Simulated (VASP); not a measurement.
# TiAu (Pm-3m) in VASP: single point with r2SCAN

Aim: the single point of TiAu with r2SCAN.

Everything below comes from runs of VASP 6.6.1. Logs are shortened: lines on timing, memory, paths and dates and some standing lists are left out, and cuts for length are marked.

## 1. The cell of the first run

Symmetry: Pm-3m, No. 221, cubic system. Conventional cell: a = 3.254 Å, b = 3.254 Å, c = 3.254 Å, α = 90.00°, β = 90.00°, γ = 90.00°. Within 3.7 Å of Ti (site symmetry m-3m) lie 8 Au at 2.82 Å and 6 Ti at 3.25 Å. Within 3.7 Å of Au (site symmetry m-3m) lie 8 Ti at 2.82 Å and 6 Au at 3.25 Å.

## 2. Single point, r2SCAN

Contents of POSCAR:

```
TiAu
1.0
    3.2540000000      0.0000000000      0.0000000000
    0.0000000000      3.2540000000      0.0000000000
    0.0000000000      0.0000000000      3.2540000000
Ti Au
1 1
Direct
    0.5000000000      0.5000000000      0.5000000000
    0.0000000000      0.0000000000      0.0000000000
```

Contents of INCAR.step1:

```
SYSTEM = TiAu
PREC = Accurate ; ENCUT = 550
ISMEAR = -1 ; SIGMA = 0.1
LREAL = .False. ; LASPH = .True.
NELM = 120 ; NBANDS = 18
GGA = PE ; ALGO = Normal
EDIFF = 1E-5 ; LWAVE = .True.
LCHARG = .False. ; GGA_COMPAT = .False.
```

Contents of INCAR.step2:

```
SYSTEM = TiAu
PREC = Accurate ; ENCUT = 550
EDIFF = 1E-6 ; ISMEAR = -1
SIGMA = 0.1 ; LREAL = .False.
LASPH = .True. ; NELM = 120
ALGO = Normal ; ISIF = 2
LWAVE = .False. ; LCHARG = .True.
METAGGA = R2SCAN ; LMIXTAU = .True.
LELF = .True. ; LVHAR = .True.
NBANDS = 18 ; ISTART = 1
GGA_COMPAT = .False.
```

Contents of KPOINTS:

```
Automatic mesh
0
Gamma
  7 7 7
  0 0 0
```

Potentials or basis: VASP PAW PBE potentials, release 64 (Ti_sv, Au).

Launch:

```
cat potpaw_PBE.64/Ti_sv/POTCAR potpaw_PBE.64/Au/POTCAR > POTCAR
cp INCAR.step1 INCAR
mpirun -np 1 vasp_std > vasp.out
cp INCAR.step2 INCAR
mpirun -np 1 vasp_std > vasp.out
```

OUTCAR:

```text
SYSTEM = TiAu
   PREC = Accurate
   ENCUT = 550
   EDIFF = 1E-6
   ISMEAR = -1
   LREAL = .False.
   LASPH = .True.
   NELM = 120
   ISIF = 2
   METAGGA = R2SCAN
   ISTART = 1

 ion  position               nearest neighbor table
   1  0.500  0.500  0.500-   2 2.82   2 2.82   2 2.82   2 2.82   2 2.82   2 2.82   2 2.82   2 2.82

   2  0.000  0.000  0.000-   1 2.82   1 2.82   1 2.82   1 2.82   1 2.82   1 2.82   1 2.82   1 2.82

  LATTYP: Found a simple cubic cell.
 ALAT       =     3.2540000000

  Lattice vectors:

 A1 = (   3.2540000000,   0.0000000000,   0.0000000000)
 A2 = (   0.0000000000,   3.2540000000,   0.0000000000)
 A3 = (   0.0000000000,   0.0000000000,   3.2540000000)

Analysis of symmetry for initial positions (statically):
=====================================================================
 Subroutine PRICEL returns:
 Original cell was already a primitive cell.

 Routine SETGRP: Setting up the symmetry group for a
 simple cubic supercell.

 Subroutine GETGRP returns: Found 48 space group operations
 (whereof 48 operations were pure point group operations)
 out of a pool of 48 trial point group operations.

The static configuration has the point symmetry O_h .

Analysis of symmetry for dynamics (positions and initial velocities):
=====================================================================
 Subroutine PRICEL returns:
 Original cell was already a primitive cell.

 Routine SETGRP: Setting up the symmetry group for a
 simple cubic supercell.

 Subroutine GETGRP returns: Found 48 space group operations
 (whereof 48 operations were pure point group operations)
 out of a pool of 48 trial point group operations.

The dynamic configuration has the point symmetry O_h .

 Subroutine INISYM returns: Found 48 space group operations
 (whereof 48 operations are pure point group operations),
 and found     1 'primitive' translations

----------------------------------------------------------------------------------------

                                     Primitive cell

  volume of cell :      34.4550

  direct lattice vectors                    reciprocal lattice vectors
[... 74 lines left out ...]
   ISTART =      1    job   : 0-new  1-cont  2-samecut
   ICHARG =      0    charge: 1-file 2-atom 10-const
   ISPIN  =      1    spin polarized calculation?
   LNONCOLLINEAR =      F non collinear calculations
   LSORBIT =      F    spin-orbit coupling
   LASPH  =      T    aspherical Exc in radial PAW
   ENCUT  =  550.0 eV  40.42 Ry    6.36 a.u.   6.22  6.22  6.22*2*pi/ulx,y,z
   NELM   =    120;   NELMIN=  2; NELMDL=  0     # of ELM steps
   EDIFF  = 0.1E-05   stopping-criterion for ELM
   LREAL  =      F    real-space projection
   EDIFFG = 0.1E-04   stopping-criterion for IOM
   NSW    =      0    number of steps for IOM
   IBRION =     -1    ionic relax: 0-MD 1-quasi-New 2-CG
   NFREE  =      0    steps in history (QN), initial steepest desc. (CG)
   ISIF   =      2    stress and relaxation
   ISYM   =      2    0-nonsym 1-usesym 2-fastsym
   POTIM  = 0.5000    time-step for ionic-motion
   TEBEG  =    0.0;   TEEND  =   0.0 temperature during run
   PSTRESS=    0.0 pullay stress
   NELECT =      23.0000    total number of electrons
   NUPDOWN=      -1.0000    fix difference up-down
   EMIN   =  10.00;   EMAX   =-10.00  energy-range for DOS
   EFERMI =   0.00;   METHOD = LEGACY
   ISMEAR =    -1;   SIGMA  =   0.10  broadening in eV -4-tet -1-fermi 0-gaus
   EFERMI_NEDOS =   21; number of points for ismear=-14 and -15
   IALGO  =     38    algorithm
   IMIX   =      4    mixing-type and parameters
     AMIX     =   0.40;   BMIX     =  1.00
     AMIX_MAG =   1.60;   BMIX_MAG =  1.00
  volume/ion in A,a.u.               =      17.23       116.26
  Fermi-wavevector in a.u.,A,eV,Ry     =   1.430759  2.703743 27.852106  2.047072
  Thomas-Fermi vector in A             =   2.550570
   LORBIT       =      0    0 simple, 1 ext, 2 COOP (PROOUT), +10 PAW based schemes
   METAGGA = R2SCAN    functional components
   LHFCALC =     F    Hartree Fock is set to
   AEXX    =    0.0000 exact exchange contribution
   IVDW    =     0    specifies the selected vdW correction
   LEPSILON=     F    determine dielectric tensor
   LRPA    =     F    only Hartree local field effects (RPA)
 non-spin polarized calculation
  energy-cutoff  :      550.00
  volume of cell :       34.46
 maximum number of plane-waves:      1021
 NGX is ok and might be reduce to    28
   NGX = 13   NGY = 13   NGZ = 13

 number of electron      22.9999996 magnetization

 Free energy of the ion-electron system (eV)
  ---------------------------------------------------
  ext. energy  EPLUGINS =         0.00000000
  ---------------------------------------------------
  free energy    TOTEN  =       -64.24619537 eV

  energy without entropy =      -64.13551232  energy(sigma->0) =      -64.19085385

 E-fermi :   9.3152     XC(G=0): -13.1115

 val. band max:        9.2103625873   @ k =   0.2857   0.1429   0.1429
 cond. band min:       9.3518831586   @ k =   0.2857   0.1429   0.1429
 fundamental gap:      0.1415205713
 Fermi energy:         9.3151612138

 k-point     1 :       0.0000    0.0000    0.0000
  band No.  band energies     occupation
      1     -50.6346      2.00000
      2     -25.7645      2.00000
      3     -25.7645      2.00000
      4     -25.7645      2.00000
      5       0.1701      2.00000
      6       2.7176      2.00000
[... 397 lines left out ...]
      5       3.2195      2.00000
      6       3.3182      2.00000
[... 10 lines left out ...]
     17      16.2530      0.00000
     18      16.2530      0.00000

------------------------ aborting loop because EDIFF is reached ----------------------------------------

  FORCE on cell =-STRESS in cart. coord.  units (eV):
  Direction    XX          YY          ZZ          XY          YZ          ZX
  --------------------------------------------------------------------------------------
  -------------------------------------------------------------------------------------
  Total       -0.2275782     -0.2275782     -0.2275782     -0.0000000     -0.0000000      0.0000000
  in kB      -10.5825056    -10.5825056    -10.5825056     -0.0000000     -0.0000000      0.0000000
  external PRESSURE =     -10.5825056 kB  Pullay stress =       0.0000000 kB

 VOLUME and BASIS-vectors are now :
 -----------------------------------------------------------------------------
  energy-cutoff  :      550.00
  volume of cell :       34.46
      direct lattice vectors                 reciprocal lattice vectors
     3.254000000  0.000000000  0.000000000     0.307314075  0.000000000  0.000000000
     0.000000000  3.254000000  0.000000000     0.000000000  0.307314075  0.000000000
     0.000000000  0.000000000  3.254000000     0.000000000  0.000000000  0.307314075

 POSITION                                       TOTAL-FORCE (eV/Angst)
 -----------------------------------------------------------------------------------
      1.62700      1.62700      1.62700         0.000000      0.000000      0.000000
      0.00000      0.00000      0.00000         0.000000      0.000000      0.000000
 -----------------------------------------------------------------------------------
    total drift:                                0.000000      0.000000      0.000000

  FREE ENERGIE OF THE ION-ELECTRON SYSTEM (eV)
  ---------------------------------------------------
  free  energy   TOTEN  =       -64.2461953710 eV

  energy  without entropy=      -64.1355123224  energy(sigma->0) =      -64.19085385
```

Run time: 27 s. Hardware: 1 thread of Intel Xeon 6975P-C (Granite Rapids), shared host; peak memory 0.17 GiB.

What came out:

* Free energy: -64.2462 eV
* Pressure: -1.1 GPa
* Band gap on the k mesh: zero (an odd number of electrons rules out a gap without spin polarisation)

Caveat: the PAW data sets were made with another functional, which shifts forces and pressure a little; spin-orbit coupling is left out, which moves the levels of the heavy elements.
